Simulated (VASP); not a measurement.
**Li2O: what moves the LDA gap besides the functional**

How far does the LDA gap of Li2O depend on mesh and cell? The starting structure is a measured crystal structure from the Crystallography Open Database. Cell and atoms stay as given unless a step says otherwise.

Program: VASP 6.6.1. Level of theory: Kohn-Sham DFT with plane waves and PAW; LDA. Results are calculated unless marked as measured.

**1. The starting structure**

It takes space group Fm-3m (No. 225, cubic). The conventional cell has a = 4.620 Å, b = 4.620 Å, c = 4.620 Å, α = 90.00°, β = 90.00°, γ = 90.00°. Nearest to O lie 8 Li at 2.00 Å. Nearest to Li lie 4 O at 2.00 Å. Farther neighbours and most contacts between anions are not listed.

**2. Reference bands**

The input, INCAR:

```
SYSTEM = Li2O
PREC = Accurate
ENCUT = 580
EDIFF = 1E-06
NELM = 100
ISMEAR = 0
SIGMA = 0.03
LREAL = .FALSE.
ALGO = Normal
GGA = CA
NBANDS = 19
LORBIT = 11
LWAVE = .FALSE.
LCHARG = .FALSE.
KPAR = 4
LASPH = .TRUE.
```

The input, POSCAR:

```
Li2O
1.0
    0.0000000000      2.3100000000      2.3100000000
    2.3100000000      0.0000000000      2.3100000000
    2.3100000000      2.3100000000      0.0000000000
O Li
1 2
Direct
    0.0000000000      0.0000000000      0.0000000000
    0.7500000000      0.7500000000      0.7500000000
    0.2500000000      0.2500000000      0.2500000000
```

The input, KPOINTS:

```
Automatic mesh
0
Gamma
8 8 8
0 0 0
```

The input, KPOINTS_OPT:

```
Line mode
10
Line-mode
Reciprocal
  0.00000000   0.00000000   0.00000000 GAMMA
  0.50000000   0.00000000   0.50000000 X

  0.50000000   0.00000000   0.50000000 X
  0.50000000   0.25000000   0.75000000 W

  0.50000000   0.25000000   0.75000000 W
  0.37500000   0.37500000   0.75000000 K

  0.37500000   0.37500000   0.75000000 K
  0.00000000   0.00000000   0.00000000 GAMMA

  0.00000000   0.00000000   0.00000000 GAMMA
  0.50000000   0.50000000   0.50000000 L

  0.50000000   0.50000000   0.50000000 L
  0.62500000   0.25000000   0.62500000 U

  0.62500000   0.25000000   0.62500000 U
  0.50000000   0.25000000   0.75000000 W

  0.50000000   0.25000000   0.75000000 W
  0.50000000   0.50000000   0.50000000 L

  0.50000000   0.50000000   0.50000000 L
  0.37500000   0.37500000   0.75000000 K

  0.62500000   0.25000000   0.62500000 U
  0.50000000   0.00000000   0.50000000 X
```

Potentials, in the order of the species: O and Li_sv (LDA family, release 64).

The run is started by

```sh
$ mpirun -np 4 vasp_std
```

The program printed:

```text
[banner, memory and clock lines left out]
running    4 mpi-ranks, on    1 nodes
 distrk:  each k-point on    1 cores,    4 groups
 distr:  one band on    1 cores,    1 groups

 POSCAR found type information on POSCAR O Li
 POSCAR found :  2 types and       3 ions
 LDA part: xc-table for (Slater(with rela. corr.)+CA(PZ))
 , standard interpolation
 POSCAR, INCAR and KPOINTS ok, starting setup
 FFT: planning ... GRIDC
 FFT: planning ... GRID_SOFT
 FFT: planning ... GRID
 WAVECAR not read
 entering main loop
       N       E                     dE             d eps       ncg     rms          rms(c)
DAV:   1     0.545921752377E+02    0.54592E+02   -0.55827E+03  1102   0.725E+02
DAV:   2    -0.122960779111E+02   -0.66888E+02   -0.63565E+02  1372   0.192E+02
DAV:   3    -0.173121681186E+02   -0.50161E+01   -0.49396E+01  1720   0.385E+01
DAV:   4    -0.174459128219E+02   -0.13374E+00   -0.13366E+00  1329   0.664E+00
DAV:   5    -0.174469318516E+02   -0.10190E-02   -0.10190E-02  1370   0.513E-01    0.722E+00
DAV:   6    -0.158056408086E+02    0.16413E+01   -0.65083E+00  1215   0.102E+01    0.288E+00
DAV:   7    -0.157398729297E+02    0.65768E-01   -0.18345E-01  1340   0.210E+00    0.145E+00
DAV:   8    -0.157129340056E+02    0.26939E-01   -0.89692E-02  1418   0.177E+00    0.495E-01
DAV:   9    -0.157102044227E+02    0.27296E-02   -0.37979E-03  1337   0.414E-01    0.171E-01
DAV:  10    -0.157100436035E+02    0.16082E-03   -0.56583E-04  1393   0.162E-01    0.353E-02
DAV:  11    -0.157100246950E+02    0.18909E-04   -0.60425E-05  1313   0.544E-02    0.931E-03
DAV:  12    -0.157100263983E+02   -0.17033E-05   -0.65423E-06  1776   0.174E-02    0.122E-02
DAV:  13    -0.157100247300E+02    0.16683E-05   -0.42486E-06  1213   0.134E-02    0.134E-03
DAV:  14    -0.157100247270E+02    0.30235E-08   -0.12109E-07   692   0.232E-03
   1 F= -.15710025E+02 E0= -.15710025E+02  d E =-.489318E-17
 Start KPOINTS_OPT (optional k-point list driver)
k-point batch [1-29\100]
       N       E                     dE             ncg
DAV:   1    -0.359625959229E+04   -0.17318E+05     1110
DAV:   2    -0.538049464414E+04   -0.17842E+04     1425
DAV:   3    -0.552511012814E+04   -0.14462E+03     1684
DAV:   4    -0.552873442428E+04   -0.36243E+01     1326
DAV:   5    -0.552877410947E+04   -0.39685E-01     1399
DAV:   6    -0.552877466394E+04   -0.55447E-03     1321
DAV:   7    -0.552877467030E+04   -0.63633E-05     1237
DAV:   8    -0.552877467042E+04   -0.11497E-06      866
[...]
k-point batch [88-100\100]
       N       E                     dE             ncg
DAV:   1     0.671969280062E+04   -0.94472E+04      494
DAV:   2     0.593718560231E+04   -0.78251E+03      655
DAV:   3     0.586861630709E+04   -0.68569E+02      760
DAV:   4     0.586713357764E+04   -0.14827E+01      593
DAV:   5     0.586711666640E+04   -0.16911E-01      614
DAV:   6     0.586711641908E+04   -0.24732E-03      617
DAV:   7     0.586711641540E+04   -0.36868E-05      590
DAV:   8     0.586711641533E+04   -0.64854E-07      395
```

Wall time 23 s (4 MPI ranks of AMD EPYC 7R43, shared host); peak memory 0.45 GiB; 88 s of CPU time.

The logs omit lines about the potential files and the build; timing stands in the text.

Parts of OUTCAR (step 2):

```text
ion  position               nearest neighbor table
   1  0.000  0.000  0.000-   2 2.00   2 2.00   2 2.00   2 2.00   3 2.00   3 2.00   3 2.00   3 2.00

  LATTYP: Found a face centered cubic cell.
 ALAT       =     4.6200000000

 Subroutine GETGRP returns: Found 48 space group operations
 (whereof 48 operations were pure point group operations)

The static configuration has the point symmetry O_h .

 Found     29 irreducible k-points:

   k-points           NKPTS =     29   k-points in BZ     NKDIM =     29   number of bands    NBANDS=     19

   dimension x,y,z NGX =    28 NGY =   28 NGZ =   28
   dimension x,y,z NGXF=    56 NGYF=   56 NGZF=   56

   ENCUT  =  580.0 eV  42.63 Ry    6.53 a.u.   6.42  6.42  6.42*2*pi/ulx,y,z

   NELECT =      12.0000    total number of electrons

 k-points in reciprocal lattice and weights: Automatic mesh
   0.00000000  0.00000000  0.00000000       0.002
   0.12500000  0.00000000  0.00000000       0.016
   0.25000000  0.00000000  0.00000000       0.016
   0.37500000  0.00000000  0.00000000       0.016
   0.50000000  0.00000000  0.00000000       0.008
   0.12500000  0.12500000  0.00000000       0.012
   0.25000000  0.12500000  0.00000000       0.047
   0.37500000  0.12500000  0.00000000       0.047
   0.50000000  0.12500000  0.00000000       0.047
[...]
-0.37500000  0.50000000  0.12500000       0.023
  -0.25000000  0.50000000  0.25000000       0.012

 average (electrostatic) potential at core
       1 -72.1056       2 -63.3327       3 -63.3327

 E-fermi :   1.3112

 k-point     1 :       0.0000    0.0000    0.0000
  band No.  band energies     occupation
    ...
      2     -40.3790      2.00000
      3     -13.9582      2.00000
      4       1.1452      2.00000
      5       1.1452      2.00000
      6       1.1452      2.00000
      7       6.3987      0.00000
      8      12.7281      0.00000
      9      12.7281      0.00000
     10      12.7281      0.00000
     11      19.8627      0.00000
    ...

 k-point     2 :       0.1250    0.0000    0.0000
  band No.  band energies     occupation
    ...
      2     -40.3915      2.00000
      3     -13.9288      2.00000
      4       0.6286      2.00000
      5       1.0701      2.00000
      6       1.0701      2.00000
      7       6.8005      0.00000
      8      12.7725      0.00000
      9      12.9476      0.00000
     10      12.9476      0.00000
     11      18.5283      0.00000
    ...

 k-point     3 :       0.2500    0.0000    0.0000
  band No.  band energies     occupation
    ...
      2     -40.4263      2.00000
      3     -13.8540      2.00000
      4      -0.4258      2.00000
      5       0.9003      2.00000
      6       0.9003      2.00000
      7       7.7671      0.00000
      8      12.6138      0.00000
      9      13.2253      0.00000
     10      13.2253      0.00000
     11      17.6517      0.00000
    ...

  Total       -1.0522125     -1.0522125     -1.0522125     -0.0000000     -0.0000000     -0.0000000
  in kB      -68.3829900    -68.3829900    -68.3829900     -0.0000000     -0.0000000     -0.0000000
  external PRESSURE =     -68.3829900 kB  Pullay stress =       0.0000000 kB

  energy-cutoff  :      580.00
  volume of cell :       24.65
      direct lattice vectors                 reciprocal lattice vectors
     0.000000000  2.310000000  2.310000000    -0.216450216  0.216450216  0.216450216
     2.310000000  0.000000000  2.310000000     0.216450216 -0.216450216  0.216450216
     2.310000000  2.310000000  0.000000000     0.216450216  0.216450216 -0.216450216

 POSITION                                       TOTAL-FORCE (eV/Angst)
 -----------------------------------------------------------------------------------
      0.00000      0.00000      0.00000        -0.000000      0.000000     -0.000000
      3.46500      3.46500      3.46500        -0.000000     -0.000000     -0.000000
      1.15500      1.15500      1.15500         0.000000     -0.000000      0.000000
 -----------------------------------------------------------------------------------
    total drift:                                0.000000      0.000000      0.000000

  FREE ENERGIE OF THE ION-ELECTRON SYSTEM (eV)
  ---------------------------------------------------
  free  energy   TOTEN  =       -15.7100247270 eV

  energy  without entropy=      -15.7100247270  energy(sigma->0) =      -15.71002473

 total charge
# of ion       s       p       d       tot
------------------------------------------
    1        1.520   3.477   0.000   4.996
    2        2.035   0.106   0.000   2.141
    3        2.035   0.106   0.000   2.141
--------------------------------------------------
tot          5.589   3.689   0.000   9.278

[... 3 further parts left out ...]
```

At this level the cell is under a tension of 6.8 GPa, so at these settings it is away from equilibrium.

The reference gap is 4.795 eV.

**3. Bands with cell and atoms relaxed by LDA**

Against step 2 the input has another starting structure. The cell comes from a relaxation at this level, not shown (22.55 Å³).

INCAR is that of step 2.

The input, POSCAR:

```
Li2O
1.0
    0.0000000000      2.2423931621      2.2423931621
    2.2423931621      0.0000000000      2.2423931621
    2.2423931621      2.2423931621      0.0000000000
O Li
1 2
Direct
    0.0000000000      0.0000000000      0.0000000000
    0.7500000000      0.7500000000      0.7500000000
    0.2500000000      0.2500000000      0.2500000000
```

KPOINTS is that of step 2.

KPOINTS_OPT is that of step 2.

The run is started by

```sh
$ mpirun -np 4 vasp_std
```

The program printed:

```text
[... set-up lines as in an earlier step ...]
 entering main loop
       N       E                     dE             d eps       ncg     rms          rms(c)
DAV:   1     0.540850407999E+02    0.54085E+02   -0.58254E+03  1102   0.750E+02
DAV:   2    -0.127491091380E+02   -0.66834E+02   -0.63752E+02  1408   0.194E+02
DAV:   3    -0.174000363546E+02   -0.46509E+01   -0.45840E+01  1666   0.386E+01
DAV:   4    -0.175038594116E+02   -0.10382E+00   -0.10377E+00  1304   0.632E+00
[...]
DAV:  12    -0.157491235257E+02   -0.10027E-05   -0.41417E-06  1710   0.143E-02    0.969E-03
DAV:  13    -0.157491225125E+02    0.10132E-05   -0.26434E-06  1134   0.110E-02    0.113E-03
DAV:  14    -0.157491225095E+02    0.30392E-08   -0.81369E-08   668   0.196E-03
   1 F= -.15749123E+02 E0= -.15749123E+02  d E =-.181399E-65
 Start KPOINTS_OPT (optional k-point list driver)
k-point batch [1-29\100]
       N       E                     dE             ncg
DAV:   1    -0.327339967328E+04   -0.17376E+05     1102
DAV:   2    -0.520805054687E+04   -0.19347E+04     1457
DAV:   3    -0.535433442197E+04   -0.14628E+03     1629
DAV:   4    -0.535714699076E+04   -0.28126E+01     1321
DAV:   5    -0.535718031811E+04   -0.33327E-01     1399
DAV:   6    -0.535718064514E+04   -0.32703E-03     1335
DAV:   7    -0.535718064920E+04   -0.40558E-05     1191
DAV:   8    -0.535718064927E+04   -0.73816E-07      876
[...]
k-point batch [88-100\100]
       N       E                     dE             ncg
DAV:   1     0.705554286312E+04   -0.90231E+04      494
DAV:   2     0.622469940871E+04   -0.83084E+03      659
DAV:   3     0.615661422921E+04   -0.68085E+02      768
DAV:   4     0.615502319784E+04   -0.15910E+01      576
DAV:   5     0.615500320033E+04   -0.19998E-01      601
DAV:   6     0.615500294036E+04   -0.25996E-03      641
DAV:   7     0.615500293668E+04   -0.36845E-05      593
DAV:   8     0.615500293662E+04   -0.51569E-07      433
```

Elapsed: 21 s, on 4 MPI ranks; peak memory 0.44 GiB.

OUTCAR, selected parts (step 3):

```text
  Total        0.0581850      0.0581850      0.0581850      0.0000000      0.0000000     -0.0000000
  in kB        4.1338626      4.1338626      4.1338626      0.0000000      0.0000000     -0.0000000
  external PRESSURE =       4.1338626 kB  Pullay stress =       0.0000000 kB

 POSITION                                       TOTAL-FORCE (eV/Angst)
 -----------------------------------------------------------------------------------
      0.00000      0.00000      0.00000         0.000000      0.000000      0.000000
      3.36359      3.36359      3.36359         0.000000      0.000000      0.000000
      1.12120      1.12120      1.12120        -0.000000     -0.000000     -0.000000
 -----------------------------------------------------------------------------------
    total drift:                                0.000000      0.000000      0.000000

  FREE ENERGIE OF THE ION-ELECTRON SYSTEM (eV)
  ---------------------------------------------------
  free  energy   TOTEN  =       -15.7491225095 eV

  energy  without entropy=      -15.7491225095  energy(sigma->0) =      -15.74912251

[... 1 part as in an earlier step ...]

[... 2 further parts left out ...]
[key lines of the parts left out:]
E-fermi :   2.0090
```

With cell and atoms relaxed by LDA the gap is 4.952 eV, +0.157 eV from the reference.

**4. Bands with a 12×12×12 mesh**

Against step 2 the input has a 12×12×12 mesh.

INCAR is that of step 3.

The input, POSCAR:

```
Li2O
1.0
    0.0000000000      2.3100000000      2.3100000000
    2.3100000000      0.0000000000      2.3100000000
    2.3100000000      2.3100000000      0.0000000000
O Li
1 2
Direct
    0.0000000000      0.0000000000      0.0000000000
    0.7500000000      0.7500000000      0.7500000000
    0.2500000000      0.2500000000      0.2500000000
```

The input, KPOINTS:

```
Automatic mesh
0
Gamma
12 12 12
0 0 0
```

KPOINTS_OPT is that of step 3.

The run is started by

```sh
$ mpirun -np 4 vasp_std
```

The program printed:

```text
[... set-up lines as in an earlier step ...]
 entering main loop
       N       E                     dE             d eps       ncg     rms          rms(c)
DAV:   1     0.519429490639E+02    0.51943E+02   -0.55070E+03  2736   0.719E+02
DAV:   2    -0.125786617702E+02   -0.64522E+02   -0.61524E+02  3464   0.188E+02
DAV:   3    -0.173422608478E+02   -0.47636E+01   -0.46956E+01  4240   0.375E+01
DAV:   4    -0.174458797994E+02   -0.10362E+00   -0.10355E+00  3287   0.628E+00
[...]
DAV:  12    -0.157100061724E+02   -0.17048E-05   -0.66181E-06  4478   0.174E-02    0.121E-02
DAV:  13    -0.157100045038E+02    0.16686E-05   -0.41934E-06  2974   0.132E-02    0.134E-03
DAV:  14    -0.157100045010E+02    0.28496E-08   -0.12726E-07  1701   0.236E-03
   1 F= -.15710005E+02 E0= -.15710005E+02  d E =-.813757E-54
 Start KPOINTS_OPT (optional k-point list driver)
k-point batch [1-72\100]
       N       E                     dE             ncg
DAV:   1    -0.865765661495E+04   -0.40342E+05     2744
DAV:   2    -0.133297418581E+05   -0.46721E+04     3591
DAV:   3    -0.136792862787E+05   -0.34954E+03     3942
DAV:   4    -0.136907730190E+05   -0.11487E+02     3347
DAV:   5    -0.136908970778E+05   -0.12406E+00     3326
DAV:   6    -0.136908989539E+05   -0.18761E-02     3449
DAV:   7    -0.136908989730E+05   -0.19056E-04     3098
DAV:   8    -0.136908989733E+05   -0.25414E-06     2359
k-point batch [73-100\100]
       N       E                     dE             ncg
DAV:   1     0.154433598411E+05   -0.18497E+05     1072
DAV:   2     0.136180456284E+05   -0.18253E+04     1451
DAV:   3     0.134689742765E+05   -0.14907E+03     1513
DAV:   4     0.134642727114E+05   -0.47016E+01     1281
DAV:   5     0.134642327360E+05   -0.39975E-01     1297
DAV:   6     0.134642322829E+05   -0.45309E-03     1354
DAV:   7     0.134642322770E+05   -0.58631E-05     1295
DAV:   8     0.134642322769E+05   -0.95046E-07      986
```

Run time: 27 s. Hardware: 4 MPI ranks; peak memory 0.54 GiB.

From OUTCAR (step 4):

```text
  Total       -1.0521129     -1.0521129     -1.0521129      0.0000000      0.0000000      0.0000000
  in kB      -68.3765167    -68.3765167    -68.3765167      0.0000000      0.0000000      0.0000000
  external PRESSURE =     -68.3765167 kB  Pullay stress =       0.0000000 kB

 POSITION                                       TOTAL-FORCE (eV/Angst)
 -----------------------------------------------------------------------------------
      0.00000      0.00000      0.00000         0.000000     -0.000000     -0.000000
      3.46500      3.46500      3.46500         0.000000      0.000000      0.000000
      1.15500      1.15500      1.15500        -0.000000     -0.000000     -0.000000
 -----------------------------------------------------------------------------------
    total drift:                                0.000000      0.000000      0.000000

  FREE ENERGIE OF THE ION-ELECTRON SYSTEM (eV)
  ---------------------------------------------------
  free  energy   TOTEN  =       -15.7100045010 eV

  energy  without entropy=      -15.7100045010  energy(sigma->0) =      -15.71000450

[... 1 part as in an earlier step ...]

[... 2 further parts left out ...]
[key lines of the parts left out:]
E-fermi :   1.4656
```

With a 12×12×12 mesh the gap is 4.795 eV, +0.000 eV from the reference.

**5. Comparison**

```csv
run,gap (eV),change (eV),core minutes
reference,4.795,-,1.53
cell and atoms relaxed by LDA,4.952,0.157,1.4
a 12×12×12 mesh,4.795,0.0,1.8
```

Core minutes are wall time times ranks of the run shown, on a shared host.

**6. What came out**

```yaml
reference_gap: 4.795 eV
gap_with_cell_and_atoms_relaxed_by_lda: 4.952 eV
gap_with_a_12x12x12_mesh: 4.795 eV
```

Among the runs that read a gap along the path, the one with cell and atoms relaxed by LDA moves it most, by +0.157 eV. On finer settings it changes by +0.000 eV with a 12×12×12 mesh. The functional's own error isn't tested here. Further runs on this material are not shown.

[Lines on the potential files, build, host, timing and source positions are cut from VASP's logs without a mark.]

[Logs are printed without paths, hosts, clocks, repeated set-up lines and the standing remarks that a program may print on its own settings, such as how far it seeks lower states.]

[Hosts, paths, dates, database ids (printed as entryN), source tags and the programs' standing remarks are cut or masked in the printed files.]
